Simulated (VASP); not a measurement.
# HgPt (P4/mmm) in VASP: single point with PBEsol

Aim: the single point of HgPt with PBEsol.

Program: VASP 6.6.1. These are calculated values, not measurements. Logs are shortened: lines on timing, memory, paths and dates and some standing lists are left out, and cuts for length are marked.

**1. The cell of the first run**

The structure is tetragonal, space group P4/mmm (No. 123). Conventional cell: a = 2.978 Å, b = 2.978 Å, c = 3.870 Å, α = 90.00°, β = 90.00°, γ = 90.00°. Within 3.9 Å of Hg (site symmetry 4/mmm) lie 8 Pt at 2.86 Å and 6 Hg at 2.98 to 3.87 Å. Pt (site symmetry 4/mmm) has 8 Hg at 2.86 Å and 6 Pt at 2.98 to 3.87 Å within 3.9 Å.

**2. Single point, PBEsol**

INCAR

```
SYSTEM = HgPt
  PREC = Accurate
  ENCUT = 500
  EDIFF = 1E-6
  ISMEAR = -1
  SIGMA = 0.05
  LREAL = .False.
  LASPH = .True.
  NELM = 120
  ALGO = Normal
  ISIF = 2
  LWAVE = .False.
  LCHARG = .False.
  GGA = PS
  NBANDS = 26
  GGA_COMPAT = .False.
```

KPOINTS

```
regular mesh
0
Gamma
  11 11 9
  0 0 0
```

POSCAR

```
HgPt
1.0
    2.9779771075      0.0000000000      0.0000000000
    0.0000000000      2.9779771075      0.0000000000
    0.0000000000      0.0000000000      3.8698457135
Hg Pt
1 1
Direct
    0.0000000000      0.0000000000      0.0000000000
    0.5000000000      0.5000000000      0.5000000000
```

Potentials or basis: VASP PAW PBE potentials, release 64 (Hg_sv_GW, Pt_sv_GW).

Launch:

```sh
> cat potpaw_PBE.64/Hg_sv_GW/POTCAR potpaw_PBE.64/Pt_sv_GW/POTCAR > POTCAR
> mpirun -np 1 vasp_std > vasp.out
```

OUTCAR:

```text
SYSTEM = HgPt
   PREC = Accurate
   ENCUT = 500
   EDIFF = 1E-6
   ISMEAR = -1
   LREAL = .False.
   LASPH = .True.
   NELM = 120
   ISIF = 2
   GGA = PS

 ion  position               nearest neighbor table
   1  0.000  0.000  0.000-   2 2.86   2 2.86   2 2.86   2 2.86   2 2.86   2 2.86   2 2.86   2 2.86

   2  0.500  0.500  0.500-   1 2.86   1 2.86   1 2.86   1 2.86   1 2.86   1 2.86   1 2.86   1 2.86

  LATTYP: Found a simple tetragonal cell.
 ALAT       =     2.9779771075
 C/A-ratio  =     1.2994880665

  Lattice vectors:

 A1 = (   2.9779771075,   0.0000000000,   0.0000000000)
 A2 = (   0.0000000000,   2.9779771075,   0.0000000000)
 A3 = (   0.0000000000,   0.0000000000,   3.8698457135)

Analysis of symmetry for initial positions (statically):
=====================================================================
 Subroutine PRICEL returns:
 Original cell was already a primitive cell.

 Routine SETGRP: Setting up the symmetry group for a
 simple tetragonal supercell.

 Subroutine GETGRP returns: Found 16 space group operations
 (whereof 16 operations were pure point group operations)
 out of a pool of 16 trial point group operations.

The static configuration has the point symmetry D_4h.

Analysis of symmetry for dynamics (positions and initial velocities):
=====================================================================
 Subroutine PRICEL returns:
 Original cell was already a primitive cell.

 Routine SETGRP: Setting up the symmetry group for a
 simple tetragonal supercell.

 Subroutine GETGRP returns: Found 16 space group operations
 (whereof 16 operations were pure point group operations)
 out of a pool of 16 trial point group operations.

The dynamic configuration has the point symmetry D_4h.

 Subroutine INISYM returns: Found 16 space group operations
 (whereof 16 operations are pure point group operations),
 and found     1 'primitive' translations

----------------------------------------------------------------------------------------

                                     Primitive cell

  volume of cell :      34.3191

  direct lattice vectors                    reciprocal lattice vectors
     2.977977108  0.000000000  0.000000000     0.335798417  0.000000000  0.000000000
     0.000000000  2.977977108  0.000000000     0.000000000  0.335798417  0.000000000
     0.000000000  0.000000000  3.869845714     0.000000000  0.000000000  0.258408235

  length of vectors
     2.977977108  2.977977108  3.869845714     0.335798417  0.335798417  0.258408235

  position of ions in fractional coordinates (direct lattice)
     0.000000000  0.000000000  0.000000000
     0.500000000  0.500000000  0.500000000

  ion indices of the primitive-cell ions
   primitive index   ion index
                 1           1
                 2           2

----------------------------------------------------------------------------------------

 KPOINTS: regular mesh

Automatic generation of k-mesh.
 Grid dimensions read from file:
 generate k-points for:   11   11    9

 Generating k-lattice:

  Cartesian coordinates                     Fractional coordinates (reciprocal lattice)
     0.030527129  0.000000000  0.000000000     0.090909091  0.000000000  0.000000000
     0.000000000  0.030527129  0.000000000     0.000000000  0.090909091  0.000000000
     0.000000000  0.000000000  0.028712026     0.000000000  0.000000000  0.111111111

  Length of vectors
     0.030527129  0.030527129  0.028712026

  Shift w.r.t. Gamma in fractional coordinates (k-lattice)
     0.000000000  0.000000000  0.000000000

 Subroutine IBZKPT returns following result:
 ===========================================

 Found    105 irreducible k-points:

 Following reciprocal coordinates:
            Coordinates               Weight
  0.000000  0.000000  0.000000      1.000000
  0.090909  0.000000  0.000000      4.000000
  0.181818  0.000000  0.000000      4.000000
  0.272727  0.000000  0.000000      4.000000
  0.363636  0.000000  0.000000      4.000000
  0.454545  0.000000  0.000000      4.000000
[... 16 lines left out ...]
  0.090909  0.000000  0.111111      8.000000
  0.181818  0.000000  0.111111      8.000000
 [... further k-points ...]
   k-points           NKPTS =    105   k-points in BZ     NKDIM =    105   number of bands    NBANDS=     26
   number of dos      NEDOS =    301   number of ions     NIONS =      2
   total plane-waves  NPLWV =  16128
   dimension x,y,z NGX =    24 NGY =   24 NGZ =   28
   dimension x,y,z NGXF=    48 NGYF=   48 NGZF=   56
   ions per type =               1   1
   NGX,Y,Z   is equivalent  to a cutoff of  13.40, 13.40, 12.03 a.u.
   NGXF,Y,Z  is equivalent  to a cutoff of  26.80, 26.80, 24.06 a.u.
 SYSTEM =  HgPt
   PREC   = accura    normal or accurate (medium, high low for compatibility)
   ISTART =      0    job   : 0-new  1-cont  2-samecut
   ICHARG =      2    charge: 1-file 2-atom 10-const
   ISPIN  =      1    spin polarized calculation?
   LNONCOLLINEAR =      F non collinear calculations
   LSORBIT =      F    spin-orbit coupling
   LASPH  =      T    aspherical Exc in radial PAW
   ENCUT  =  500.0 eV  36.75 Ry    6.06 a.u.   5.43  5.43  7.06*2*pi/ulx,y,z
   NELM   =    120;   NELMIN=  2; NELMDL= -5     # of ELM steps
   EDIFF  = 0.1E-05   stopping-criterion for ELM
   LREAL  =      F    real-space projection
   EDIFFG = 0.1E-04   stopping-criterion for IOM
   NSW    =      0    number of steps for IOM
   IBRION =     -1    ionic relax: 0-MD 1-quasi-New 2-CG
   NFREE  =      0    steps in history (QN), initial steepest desc. (CG)
   ISIF   =      2    stress and relaxation
   ISYM   =      2    0-nonsym 1-usesym 2-fastsym
   POTIM  = 0.5000    time-step for ionic-motion
   TEBEG  =    0.0;   TEEND  =   0.0 temperature during run
   PSTRESS=    0.0 pullay stress
   NELECT =      38.0000    total number of electrons
   NUPDOWN=      -1.0000    fix difference up-down
   EMIN   =  10.00;   EMAX   =-10.00  energy-range for DOS
   EFERMI =   0.00;   METHOD = LEGACY
   ISMEAR =    -1;   SIGMA  =   0.05  broadening in eV -4-tet -1-fermi 0-gaus
   EFERMI_NEDOS =   21; number of points for ismear=-14 and -15
   IALGO  =     38    algorithm
   IMIX   =      4    mixing-type and parameters
     AMIX     =   0.40;   BMIX     =  1.00
     AMIX_MAG =   1.60;   BMIX_MAG =  1.00
  volume/ion in A,a.u.               =      17.16       115.80
  Fermi-wavevector in a.u.,A,eV,Ry     =   1.693651  3.200536 39.027680  2.868454
  Thomas-Fermi vector in A             =   2.775018
   LORBIT       =      0    0 simple, 1 ext, 2 COOP (PROOUT), +10 PAW based schemes
   GGA     = PS    functional components
   LHFCALC =     F    Hartree Fock is set to
   AEXX    =    0.0000 exact exchange contribution
   IVDW    =     0    specifies the selected vdW correction
   LEPSILON=     F    determine dielectric tensor
   LRPA    =     F    only Hartree local field effects (RPA)
 non-spin polarized calculation
  energy-cutoff  :      500.00
  volume of cell :       34.32
 maximum number of plane-waves:       894
 NGX is ok and might be reduce to    24
   NGX = 11   NGY = 11   NGZ = 15

 number of electron      38.0000004 magnetization

 Free energy of the ion-electron system (eV)
  ---------------------------------------------------
  ext. energy  EPLUGINS =         0.00000000
  ---------------------------------------------------
  free energy    TOTEN  =        -7.58942115 eV

  energy without entropy =       -7.58447324  energy(sigma->0) =       -7.58694720

 E-fermi :   9.0647     XC(G=0): -13.4711

 val. band max:        9.0565310538   @ k =   0.2727   0.1818   0.4444
 cond. band min:       9.0760474194   @ k =   0.4545   0.0909   0.4444
 fundamental gap:      0.0195163656
 Fermi energy:         9.0647499032

 k-point     1 :       0.0000    0.0000    0.0000
  band No.  band energies     occupation
      1    -106.2080      2.00000
      2     -88.9326      2.00000
      3     -54.4944      2.00000
      4     -54.4944      2.00000
      5     -54.4881      2.00000
      6     -43.1224      2.00000
[... 18 lines left out ...]
     25      24.7850      0.00000
     26      26.5081      0.00000

 k-point     2 :       0.0909    0.0000    0.0000
  band No.  band energies     occupation
      1    -106.2079      2.00000
      2     -88.9322      2.00000
      3     -54.4988      2.00000
      4     -54.4942      2.00000
      5     -54.4874      2.00000
      6     -43.1212      2.00000
[... 18 lines left out ...]
     25      25.2071      0.00000
     26      25.8221      0.00000

 k-point     3 :       0.1818    0.0000    0.0000
  band No.  band energies     occupation
      1    -106.2076      2.00000
      2     -88.9316      2.00000
      3     -54.5103      2.00000
      4     -54.4934      2.00000
      5     -54.4866      2.00000
      6     -43.1198      2.00000
[... 18 lines left out ...]
     25      24.1411      0.00000
     26      25.6201      0.00000

 k-point     4 :       0.2727    0.0000    0.0000
  band No.  band energies     occupation
      1    -106.2072      2.00000
      2     -88.9304      2.00000
      3     -54.5253      2.00000
      4     -54.4922      2.00000
      5     -54.4851      2.00000
      6     -43.1173      2.00000
[... 18 lines left out ...]
     25      23.7877      0.00000
     26      25.2423      0.00000
[... 496 lines left out ...]
      1    -106.2080      2.00000
      2     -88.9326      2.00000
      3     -54.4945      2.00000
      4     -54.4945      2.00000
      5     -54.4880      2.00000
      6     -43.1228      2.00000
[... 18 lines left out ...]
     25      24.6292      0.00000
     26      26.4945      0.00000

 k-point    23 :       0.0909    0.0000    0.1111
  band No.  band energies     occupation
      1    -106.2079      2.00000
      2     -88.9324      2.00000
      3     -54.4988      2.00000
      4     -54.4942      2.00000
      5     -54.4878      2.00000
      6     -43.1223      2.00000
[... 18 lines left out ...]
     25      25.1013      0.00000
     26      25.2257      0.00000

 k-point    24 :       0.1818    0.0000    0.1111
  band No.  band energies     occupation
      1    -106.2076      2.00000
      2     -88.9316      2.00000
      3     -54.5104      2.00000
      4     -54.4933      2.00000
      5     -54.4868      2.00000
      6     -43.1206      2.00000
[... 18 lines left out ...]
     25      24.2146      0.00000
     26      25.3313      0.00000

 [... further k-points ...]

------------------------ aborting loop because EDIFF is reached ----------------------------------------

  FORCE on cell =-STRESS in cart. coord.  units (eV):
  Direction    XX          YY          ZZ          XY          YZ          ZX
  --------------------------------------------------------------------------------------
  -------------------------------------------------------------------------------------
  Total       -0.4788189     -0.4788189     -0.4821669      0.0000000     -0.0000000      0.0000000
  in kB      -22.3534965    -22.3534965    -22.5097995      0.0000000     -0.0000000      0.0000000
  external PRESSURE =     -22.4055975 kB  Pullay stress =       0.0000000 kB

 VOLUME and BASIS-vectors are now :
 -----------------------------------------------------------------------------
  energy-cutoff  :      500.00
  volume of cell :       34.32
      direct lattice vectors                 reciprocal lattice vectors
     2.977977108  0.000000000  0.000000000     0.335798417  0.000000000  0.000000000
     0.000000000  2.977977108  0.000000000     0.000000000  0.335798417  0.000000000
     0.000000000  0.000000000  3.869845714     0.000000000  0.000000000  0.258408235

 POSITION                                       TOTAL-FORCE (eV/Angst)
 -----------------------------------------------------------------------------------
      0.00000      0.00000      0.00000         0.000000      0.000000      0.000000
      1.48899      1.48899      1.93492         0.000000      0.000000      0.000000
 -----------------------------------------------------------------------------------
    total drift:                                0.000000      0.000000     -0.000000

  FREE ENERGIE OF THE ION-ELECTRON SYSTEM (eV)
  ---------------------------------------------------
  free  energy   TOTEN  =        -7.5894211512 eV

  energy  without entropy=       -7.5844732394  energy(sigma->0) =       -7.58694720
```

Wall time 30 s (1 thread of Intel Xeon 6975P-C (Granite Rapids), shared host); peak memory 0.23 GiB.

Results:

* Free energy: -7.5894 eV
* Pressure: -2.2 GPa
* Band gap on the k mesh: zero (bands 19 and 20 overlap by 3.19 eV)

Levels at points of the mesh, in eV from the Fermi level:
```
           k point  band 17  band 18  band 19  band 20  band 21  band 22
(0.00, 0.00, 0.00)    -1.12    -1.12    -0.84     1.47     6.50     8.37
```

Caveat: the PAW data sets were made with another functional, which shifts forces and pressure a little; spin-orbit coupling is left out, which moves the levels of the heavy elements.
